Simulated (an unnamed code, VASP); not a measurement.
## Cross-check of SnS2 between VASP and the unnamed code

Wanted: the spread between two codes on one cell, functional and k mesh. The two relaxations start from unlike cells of this crystal (the structure described is the unnamed code's start), so only their ends are compared. Other levels of theory on this material are compared in a session of their own.

Main program and level: unnamed code; plane waves, with VASP 6.6.1 beside it; RPBE.

## 1. Starting point

The structure is trigonal, space group P-3m1 (No. 164). Conventional cell: a = 3.646 Å, b = 3.646 Å, c = 5.893 Å, α = 90.00°, β = 90.00°, γ = 120.00°. Nearest to Sn lie 6 S at 2.52 Å. Nearest to S lie 3 Sn at 2.52 Å. Farther neighbours and most contacts between anions are not listed.

Coordinates:

```
Sn S
1.0
     3.64560    0.00000    0.00000
    -1.82280    3.15718    0.00000
     0.00000    0.00000    5.89340
Sn S
1 2
Cartesian
  0.0000 0.0000 0.0000
  0.0000 2.1048 1.3829
  1.8228 1.0524 4.5105
```

## 2. VASP: relaxation of cell and atoms, RPBE

The relaxed volume is the usual yardstick between codes: in a stiff, nearly cubic crystal its relative difference is about their pressure difference at one cell divided by the bulk modulus.

Lines of VASP's logs that name or quote its potential files are left out.

The input, INCAR:

```
SYSTEM = SnS2
PREC = Accurate
ENCUT = 500
EDIFF = 1E-07
NELM = 120
ISMEAR = 0
SIGMA = 0.02
LREAL = .FALSE.
ALGO = Normal
GGA = RP
NBANDS = 19
LORBIT = 11
LWAVE = .FALSE.
LCHARG = .FALSE.
ISIF = 3
IBRION = 2
NSW = 80
EDIFFG = -0.005
LASPH = .TRUE.
GGA_COMPAT = .FALSE.
NELMIN = 4
EFERMI = MIDGAP
KPAR = 2
```

The input, POSCAR:

```
SnS2
1.0
    3.7358339530      0.0000000000      0.0000000000
   -1.8679169765      3.2353268810      0.0000000000
    0.0000000000      0.0000000000      7.3888427942
Sn S
1 2
Direct
    0.0000000000      0.0000000000      0.0000000000
    0.3333333333      0.6666666667      0.2002189813
    0.6666666667      0.3333333333      0.7997810187
```

The input, KPOINTS:

```
Automatic mesh
0
Gamma
9 9 4
0 0 0
```

The projector-augmented-wave data sets are Sn_d and S (PBE family, release 64).

Run with:

```sh
$ mpirun -np 2 vasp_std
```

Numbers of over 12 decimals in the logs are rounded to 6 here.

The log of the run:

```text
[banner, memory and clock lines left out]
running    2 mpi-ranks, on    1 nodes
 distrk:  each k-point on    1 cores,    2 groups
 distr:  one band on    1 cores,    1 groups

 POSCAR found type information on POSCAR SnS
 POSCAR found :  2 types and       3 ions
|                                                                             |
|               ----> ADVICE to this user running VASP <----                  |
|                                                                             |
|     You enforced a specific xc type in the INCAR file but a different       |
|     [... a line on the potential file left out ...]
|     I HOPE YOU KNOW WHAT YOU ARE DOING!                                     |
|                                                                             |

 LDA part: xc-table for (Slater+PW92), standard interpolation
 POSCAR, INCAR and KPOINTS ok, starting setup
 FFT: planning ... GRIDC
 FFT: planning ... GRID_SOFT
 FFT: planning ... GRID
 WAVECAR not read
 entering main loop
       N       E                     dE             d eps       ncg     rms          rms(c)
DAV:   1     0.209143328786E+03    0.20914E+03   -0.12037E+04  1646   0.144E+03
DAV:   2     0.114946600392E+02   -0.19765E+03   -0.19145E+03  1809   0.369E+02
DAV:   3    -0.119359239762E+02   -0.23431E+02   -0.23007E+02  1967   0.120E+02
DAV:   4    -0.128329491321E+02   -0.89703E+00   -0.89484E+00  2071   0.257E+01
DAV:   5    -0.128609245721E+02   -0.27975E-01   -0.27973E-01  2410   0.432E+00    0.856E+00
DAV:   6    -0.123607671642E+02    0.50016E+00   -0.11158E+00  2505   0.111E+01    0.636E+00
DAV:   7    -0.123500690311E+02    0.10698E-01   -0.32007E-01  1962   0.362E+00    0.209E+00
DAV:   8    -0.123507732635E+02   -0.70423E-03   -0.33781E-02  2264   0.182E+00    0.587E-01
DAV:   9    -0.123516376603E+02   -0.86440E-03   -0.38570E-03  1854   0.479E-01    0.182E-01
DAV:  10    -0.123516598767E+02   -0.22216E-04   -0.44058E-04  2314   0.151E-01    0.936E-02
DAV:  11    -0.123517859707E+02   -0.12609E-03   -0.22411E-04  1786   0.927E-02    0.354E-02
DAV:  12    -0.123517833597E+02    0.26110E-05   -0.70251E-06  2180   0.200E-02    0.263E-02
DAV:  13    -0.123517876294E+02   -0.42698E-05   -0.10229E-05  1796   0.211E-02    0.752E-03
DAV:  14    -0.123517875724E+02    0.57031E-07   -0.33466E-07  2173   0.377E-03
   1 F= -.12351788E+02 E0= -.12351788E+02  d E =-.123518E+02
[... from here on, the cycles between the ionic steps are left out ...]
   2 F= -.12351818E+02 E0= -.12351818E+02  d E =-.301898E-04
   3 F= -.12351818E+02 E0= -.12351818E+02  d E =-.303207E-04
  14 F= -.12352515E+02 E0= -.12352515E+02  d E =-.158443E-03
  15 F= -.12352683E+02 E0= -.12352683E+02  d E =-.326870E-03
  16 F= -.12352770E+02 E0= -.12352770E+02  d E =-.413130E-03
  17 F= -.12352778E+02 E0= -.12352778E+02  d E =-.421940E-03
  18 F= -.12352789E+02 E0= -.12352789E+02  d E =-.105263E-04
  19 F= -.12352809E+02 E0= -.12352809E+02  d E =-.306688E-04
  20 F= -.12352803E+02 E0= -.12352803E+02  d E =-.250087E-04
  21 F= -.12352814E+02 E0= -.12352814E+02  d E =-.357357E-04
 curvature:  -3.51 expect dE=-0.626E-04 dE for cont linesearch -0.102E-07
 trial: gam= 0.44687 g(F)=  0.456E-05 g(S)=  0.133E-04 ort =-0.798E-06 (trialstep = 0.615E+00)
 search vector abs. value=  0.609E-04
 bond charge predicted
       N       E                     dE             d eps       ncg     rms          rms(c)
DAV:   1    -0.123528385431E+02   -0.24319E-04   -0.18413E-03  1691   0.311E-01    0.359E-02
DAV:   2    -0.123528288875E+02    0.96557E-05   -0.12720E-04  1694   0.104E-01    0.178E-02
DAV:   3    -0.123528222780E+02    0.66095E-05   -0.11283E-05  1965   0.352E-02    0.950E-03
DAV:   4    -0.123528208233E+02    0.14546E-05   -0.40812E-06  2362   0.232E-02    0.215E-03
DAV:   5    -0.123528208613E+02   -0.37966E-07   -0.86017E-07  2069   0.725E-03
  22 F= -.12352821E+02 E0= -.12352821E+02  d E =-.670172E-05
 trial-energy change:   -0.000007  1 .order   -0.000006   -0.000011   -0.000001
 step:   0.6489(harm=  0.6681)  dis= 0.00057  next Energy=   -12.352821 (dE=-0.673E-05)
 reached required accuracy - stopping structural energy minimisation
```

Parts of OUTCAR (step 2):

```text
ion  position               nearest neighbor table
   1  0.000  0.000  0.000-   2 2.62   3 2.62   3 2.62   2 2.62   3 2.62   2 2.62
   2  0.333  0.667  0.200-   1 2.62   1 2.62   1 2.62
   3  0.667  0.333  0.800-   1 2.62   1 2.62   1 2.62

  LATTYP: Found a hexagonal cell.
 ALAT       =     3.7358339530
 C/A-ratio  =     1.9778295522

 Subroutine GETGRP returns: Found 12 space group operations
 (whereof 12 operations were pure point group operations)

The static configuration has the point symmetry D_3d.

 Found     43 irreducible k-points:

   k-points           NKPTS =     43   k-points in BZ     NKDIM =     43   number of bands    NBANDS=     19

   dimension x,y,z NGX =    28 NGY =   28 NGZ =   54
   dimension x,y,z NGXF=    56 NGYF=   56 NGZF=  108

   ENCUT  =  500.0 eV  36.75 Ry    6.06 a.u.   6.81  6.81 13.47*2*pi/ulx,y,z

   NELECT =      26.0000    total number of electrons

 k-points in reciprocal lattice and weights: Automatic mesh
   0.00000000  0.00000000  0.00000000       0.003
   0.11111111  0.00000000  0.00000000       0.019
   0.22222222  0.00000000  0.00000000       0.019
   0.33333333  0.00000000  0.00000000       0.019
   0.44444444  0.00000000  0.00000000       0.019
   0.11111111  0.11111111  0.00000000       0.019
   0.22222222  0.11111111  0.00000000       0.037
   0.33333333  0.11111111  0.00000000       0.037
   0.44444444  0.11111111  0.00000000       0.019
[...]
0.33333333  0.22222222  0.50000000       0.037
   0.33333333  0.33333333  0.50000000       0.006

 average (electrostatic) potential at core
       1-104.9005       2 -88.7133       3 -88.7133

 E-fermi :   2.3917

 k-point     1 :       0.0000    0.0000    0.0000
  band No.  band energies     occupation
    ...
      9       1.0543      2.00000
     10       1.1052      2.00000
     11       1.1052      2.00000
     12       1.4504      2.00000
     13       1.4504      2.00000
     14       3.7160      0.00000
     15       5.4241      0.00000
     16       6.9815      0.00000
     17       6.9815      0.00000
     18       8.6423      0.00000
    ...

 k-point     2 :       0.1111    0.0000    0.0000
  band No.  band energies     occupation
    ...
      9       0.2477      2.00000
     10       0.7597      2.00000
     11       1.0048      2.00000
     12       1.0924      2.00000
     13       1.5511      2.00000
     14       4.1780      0.00000
     15       5.9771      0.00000
     16       6.7965      0.00000
     17       7.2529      0.00000
     18       9.0841      0.00000
    ...

 k-point     3 :       0.2222    0.0000    0.0000
  band No.  band energies     occupation
    ...
      9      -0.9895      2.00000
     10       0.1735      2.00000
     11       0.2124      2.00000
     12       1.1732      2.00000
     13       1.5373      2.00000
     14       4.2273      0.00000
     15       6.3217      0.00000
     16       7.6348      0.00000
     17       7.7900      0.00000
     18       9.1826      0.00000
    ...

  Total        0.0048192      0.0048192      0.0001320     -0.0000000      0.0000000      0.0000000
  in kB        0.0836182      0.0836182      0.0022898     -0.0000000      0.0000000      0.0000000
  external PRESSURE =       0.0565087 kB  Pullay stress =       0.0000000 kB

  energy-cutoff  :      500.00
  volume of cell :       92.34
      direct lattice vectors                 reciprocal lattice vectors
     3.735265261 -0.000000000 -0.000000000     0.267718604  0.154567419 -0.000000000
    -1.867632630  3.234834379 -0.000000000     0.000000000  0.309134837 -0.000000000
     0.000000000  0.000000000  7.642111896     0.000000000  0.000000000  0.130853881

 POSITION                                       TOTAL-FORCE (eV/Angst)
 -----------------------------------------------------------------------------------
     -0.00000      0.00000      0.00000         0.000000     -0.000000      0.000000
     -0.00000      2.15656      1.48051        -0.000000     -0.000000     -0.002775
      1.86763      1.07828      6.16160         0.000000      0.000000      0.002775
 -----------------------------------------------------------------------------------
    total drift:                               -0.000000     -0.000000      0.000000

  FREE ENERGIE OF THE ION-ELECTRON SYSTEM (eV)
  ---------------------------------------------------
  free  energy   TOTEN  =       -12.3528208613 eV

  energy  without entropy=      -12.3528208613  energy(sigma->0) =      -12.35282086

 reached required accuracy - stopping structural energy minimisation

 total charge
# of ion       s       p       d       tot
------------------------------------------
    1        1.020   0.978  10.117  12.115
    2        1.366   2.333   0.000   3.699
    3        1.366   2.333   0.000   3.699
--------------------------------------------------
tot          3.752   5.644  10.117  19.514

[... 3 further parts left out ...]
```

CONTCAR:

```
SnS2
   1.00000000000000
     3.7352652605366852   -0.0000000000000003   -0.0000000000000001
    -1.8676326302683426    3.2348343789981842   -0.0000000000000000
     0.0000000000000003    0.0000000000000011    7.6421118963113450
  Sn              S
     1     2
Direct
     0.0000000000000000    0.0000000000000000    0.0000000000000000
     0.3333333332999970    0.6666666667000030    0.1937307748377110
     0.6666666667000030    0.3333333332999970    0.8062692251622889
```

## 3. The unnamed code: relaxation of cell and atoms, RPBE

The unnamed code runs on its default PAW (the set named soft_2) files.

Its own start cell and the same functional, mesh and smearing now go to the unnamed code, which takes its cutoff from its data sets.

The input, input.yaml:

```yaml
crystal:
  lattice:
    - [3.6456, 0.0, 0.0]
    - [-1.8228, 3.157182, 0.0]
    - [0.0, 0.0, 5.8934]
  atoms:
    - { symbol: Sn, position: [0.0, 0.0, 0.0] }
    - { symbol: S, position: [0.33333333, 0.66666667, 0.23465347] }
    - { symbol: S, position: [0.66666667, 0.33333333, 0.76534653] }
kpoints:
  mp_grid: { grid: [9, 9, 4] }
hamiltonian:
  xc: rpbe
scf:
  occupations: { method: gaussian, width: 0.02 }
output:
  forces: true
  stress: true
  eigenvalues: true
  write_density: true
  write_potential: true
  elf: true
  volumetric_format: npy
relax:
  adjacent_minimum: "off"
  f_tol: 0.005
  max_steps: 60
  cell: { stress_tol: 0.03 }
```

Run with:

```sh
$ dft run input.yaml --threads 4 --pin off --max-ram 8192MiB --backend cpu --events-out ev --progress --plain --runs-dir out
```

The log of the run:

```text
Engine: dft, aarch64-unknown-linux-gnu
Pseudopotentials: kind: paw
Pseudopotential: Sn, paw, valence charge 14, recommended cutoff 420 eV (normal), Sn.paw
Pseudopotential: S, paw, valence charge 6, recommended cutoff 420 eV (normal), S.paw
Functional definition: RPBE
  parameter kappa = 0.804
  parameter beta = 0.066725
  exchange = rpbe_x(kappa = kappa, mu = beta*pi^2/3)
  correlation = pbe_c(beta = beta)
Crystal: 3 atoms, lattice volume = 67.832 Å³
Basis set: ecut = 420 eV, 1315 PW (Γ), exchange–correlation on 50×50×80 points (8 copies of the dense FFT grid, shifted against one another)
Bands: 17, of which v1, the nominal top of the filled ones, is band 13 counted from 1 (12 counted from 0)
Symmetry: 12 space group operations
Space group: P-3m1 (ITA 164), of the structure as read, at distance tolerance 4.1e-5 Å
k-points: 43 of 324
Non-local potential: Sn, projectors of the file, l = 0: 2, l = 1: 2, l = 2: 2, l = 3: 2
Non-local potential: S, projectors of the file, l = 0: 2, l = 1: 2, l = 2: 2
PAW form: soft (Blöchl's): semilocal exchange-correlation on the pseudo side does not see the compensation charge
PAW frozen core: Sn, regenerated for the run's functional, and the local potential with it (the file was generated under x = pbe(κ = 0.804, μ = 0.219515), c = pbe(β = 0.066725))
PAW frozen core: S, regenerated for the run's functional, and the local potential with it (the file was generated under x = pbe(κ = 0.804, μ = 0.219515), c = pbe(β = 0.066725))
PAW one-centre angular grid: Sn, 590 points (default); XC on 64 Gauss nodes
PAW one-centre angular grid: S, 110 points (default); XC on 64 Gauss nodes
Initial density: superposition of atomic densities (neutral atoms: chi_scale 0, normalization atom), corrected by the library's trained network
Initial wavefunctions: pseudopotential atomic-orbital guess
Functional: x = rpbe, c = pbe(β = 0.066725)
SCF iter   1: F=—  HF=-7844.723875 eV  |F-HF|=—  |Δ(HF+E_count)|=         —  Δρ=3.34e-3  dr2=4.46e-3  ethr=1.77e-3  ⟨swp⟩=6.5  Hψ=4403  notcnv=0
preconditioner: auto → Resta (q_TF=auto, 2.325 Å⁻¹)  ε∞=3.0  [insulator: Δε(μ)=1.660 eV  Ē_g=16.454 eV  σ=0.020 eV  W_gap=1.00  n_scr=22 (ndim 8)  ℏωp=23.0 eV  f_vac=0.034  D(μ)=0.00/eV (n_scr^D=0)  ε∞_Penn≈3.0]
SCF iter   2: F=—  HF=-7844.722831 eV  |F-HF|=—  |Δ(HF+E_count)|=   1.04e-3  Δρ=1.60e-3  dr2=1.29e-3  ethr=1.72e-5  ⟨swp⟩=2.1  Hψ=1780  notcnv=0
SCF iter   3: F=—  HF=-7844.723355 eV  |F-HF|=—  |Δ(HF+E_count)|=   5.25e-4  Δρ=4.96e-4  dr2=1.19e-4  ethr=4.96e-6  ⟨swp⟩=2.0  Hψ=1155  notcnv=0
SCF iter   4: F=—  HF=-7844.723394 eV  |F-HF|=—  |Δ(HF+E_count)|=   3.82e-5  Δρ=1.32e-4  dr2=1.40e-5  ethr=4.58e-7  ⟨swp⟩=2.7  Hψ=1328  notcnv=0
SCF iter   5: F=—  HF=-7844.723383 eV  |F-HF|=—  |Δ(HF+E_count)|=   1.07e-5  Δρ=3.60e-5  dr2=1.20e-6  ethr=5.38e-8  ⟨swp⟩=2.0  Hψ=1290  notcnv=0
SCF iter   6: F=—  HF=-7844.723385 eV  |F-HF|=—  |Δ(HF+E_count)|=   2.41e-6  Δρ=1.50e-5  dr2=1.18e-7  ethr=4.63e-9  ⟨swp⟩=2.0  Hψ=1056  notcnv=0
SCF iter   7: F=-7844.723385 eV  HF=-7844.723385 eV  |F-HF|=2.06e-8  |Δ(HF+E_count)|=   7.73e-8  Δρ=3.76e-6  dr2=1.24e-8  ethr=3.85e-10  ⟨swp⟩=10.1  Hψ=5769  notcnv=0
SCF 1 converged in 7 iterations: F = -7844.723385 eV  dr2 = 1.24e-8
  greatest PAW one-centre occupation: 0.993 electrons in one spin orbital (limit 2), on the Sn atom at site 0 (counted from 0), in its partial waves of l = 2
relax step   1: F+E_penalty+E_count = -7844.72338548 eV  Δ(F+E_penalty+E_count) = +0.000e0 eV  max|allowed force component| = 1.316e0 eV/Å  Δτ_max = 0.0000 Å  P = +10.214 GPa  Ω = 67.832 Å³  (7 SCF iters, dr2 threshold 1.00e-7 eV, accepted)
[...]
relax step  16: F+E_penalty+E_count = -7845.06434343 eV  Δ(F+E_penalty+E_count) = +5.885e-5 eV  max|allowed force component| = 4.886e-3 eV/Å  Δτ_max = 0.0111 Å  P = +0.025 GPa  Ω = 94.206 Å³  energy of the carried Pulay correction = -1.658e-4 eV  (6 SCF iters, dr2 threshold 2.54e-9 eV, accepted)
[...]
relax step  17: F+E_penalty+E_count = -7845.06427371 eV  Δ(F+E_penalty+E_count) = +6.972e-5 eV  max|allowed force component| = 5.141e-4 eV/Å  Δτ_max = 0.0046 Å  P = +0.003 GPa  Ω = 94.638 Å³  energy of the carried Pulay correction = -2.518e-4 eV  (6 SCF iters, dr2 threshold 2.79e-9 eV, accepted)
[...]
relax step  18: F+E_penalty+E_count = -7845.06453282 eV  Δ(F+E_penalty+E_count) = -2.591e-4 eV  max|allowed force component| = 3.852e-4 eV/Å  Δτ_max = 0.0000 Å  P = +0.002 GPa  Ω = 94.638 Å³  stress off target by 5.00e-3 GPa  SCF on the basis re-selected at this cell (its energy is not comparable with the rows above)  (5 SCF iters)
basis re-selected at this cell: Δ(F+E_penalty+E_count) = -2.591e-4 eV, ΔP = -0.001 GPa vs the last step (what re-selecting the basis moved, of the pressure what is left beyond the Pulay correction that the steps carried, after the strain that the cell walked since its last selection, with what the two solves' SCF thresholds leave and, on support functions, any second-order correction that the steps lacked; it is no m [...]
SCF converged after 5 iterations
Free energy (F): -7845.064533 eV
Harris-Foulkes:  -7845.064533 eV  (|F-HF|=8.19e-12)
Internal energy: -7845.064533 eV  (E = F + TS)
E sigma→0 (E₀):  -7845.064533 eV
Fermi energy:    3.492847 eV
--- Per-component energies (eV) ---
  E_band       = -210.705185
  E_kinetic    = 397.570224
  E_local      = -2710.320537  (includes V_loc(G=0)·N_el)
  E_nonlocal   = 25.207058
  E_hartree    = 1358.753327
  E_xc         = -574.684542
  E_vxc        = -266.356834  (∫ρ·V_xc dr)
  E_paw        = -5357.740928  (= ΣΔE_a)
  E_vpaw       = -374.311760  (= ΣTr[D̂ρ^β])
  E_aug_tail   = 0.000003  (compensation charges beyond the density's cutoff)
  E_ewald      = -983.802278
  E_core_change = -0.046859  (= ΣΔE_core)
  E_smearing   = -0.000000  (= −TS)
  E_closure    = 0.000000  (closes the sum)
  Σ components = -7845.064533   (vs F -7845.064533, Δ=0.00e0)
--- Forces (eV/Å), atoms counted from 1 ---
  atom   1  Sn    -0.00000000     0.00000000     0.00000000
  atom   2  S      0.00000000    -0.00000000     0.00038522
  atom   3  S      0.00000000     0.00000000    -0.00038522
  max |Σ_I F_I| component: 5.26e-31 eV/Å
--- Stress (GPa, compression-positive) ---
        0.000348       0.000000       0.000000
        0.000000       0.000348      -0.000000
        0.000000      -0.000000       0.005003
  P = ⅓ Tr σ = 0.0019 GPa (0.019 kbar)
--- Band table (eV; the first three rows and the last of 43) ---
  k-point 0: bands = [... 9 lower, 2.2030, 2.2030, 2.5490, 2.5490, 4.8041, 6.5136, 8.0680, 8.0680]
  k-point 1: bands = [... 9 lower, 2.2023, 2.2023, 2.5501, 2.5501, 4.9415, 6.5101, 8.0641, 8.0641]
  k-point 2: bands = [... 9 lower, 2.2015, 2.2015, 2.5512, 2.5512, 5.0719, 6.5060, 8.0602, 8.0602]
  k-point 42: bands = [... 9 lower, -0.6254, -0.1988, 2.1979, 2.1979, 5.3598, 8.7724, 8.7724, 10.0374]
--- Relaxed structure (15 steps of the walk, 15 accepted, 3 SCFs on fresh bases) ---
  F+E_penalty+E_count = -7845.06453282 eV   max|allowed force component| = 3.852e-4 eV/Å   (the final SCF, on the basis selected at the relaxed cell)
  cell:  # Å, volume = 94.6381 Å³
    - [3.738809, 0, 0]
    - [-1.869405, 3.237904, 0]
    - [0, 0, 7.817513]
  atoms:
    - { symbol: Sn, position: [0, 0, -1.47175100619066e-18] }
    - { symbol: S, position: [0.333333, 0.666667, 0.189321] }
    - { symbol: S, position: [0.666667, 0.333333, 0.810679] }
```

The job ended after 16 s (4 threads of Arm Neoverse V2, shared host; peak memory 0.43 GiB).

In the SCF lines HF is the Harris–Foulkes energy and dr2 the Hartree energy of the density residual, in eV; the loop may stop once dr2 is under the threshold and the program's other checks hold. Hψ counts applications of the Hamiltonian.

## 4. Comparison

Known differences besides the potentials themselves: the cutoff is 420 eV in the unnamed code and 500 eV in VASP; the unnamed code makes its cores anew for this functional, VASP keeps those of its PBE data sets; the unnamed code adds a Pulay correction to the stress that steers its cell, VASP none. Total energies have different zeros and are not compared.

The two programs side by side:

| quantity | unnamed code | VASP | difference |
| --- | --- | --- | --- |
| volume (Å³) | 94.64 | 92.34 | +2.49 % |
| edge a after relaxation, in the typed setting (Å) | 3.739 | 3.735 | +0.09 % |
| edge c after relaxation, in the typed setting (Å) | 7.817 | 7.642 | +2.30 % |

## 5. Outcome

```
difference in volume (relaxation of cell and atoms, RPBE) : 2.5 %
```

**Reading.** The difference in volume is 2.5 % (relaxation of cell and atoms, RPBE), beyond the 1.2 % picked in this series as the mark of a large difference, as far as the stopping tolerances let one tell. What causes the difference of the relaxation of cell and atoms, RPBE pair stays open here. 3 further pairs of this series are not shown here. Such differences can come from data sets, numerical settings and the points named under the comparisons, not from the functional's error against experiment.

[Lines on the potential files, build, host, timing and source positions are cut from VASP's logs without a mark.]

[Logs are printed without paths, hosts, clocks, repeated set-up lines and the standing remarks that a program may print on its own settings, such as how far it seeks lower states.]

[Hosts, paths, dates, database ids (printed as entryN), source tags and the programs' standing remarks are cut or masked in the printed files.]

[VASP runs that did not converge can be left out without a line of their own.]
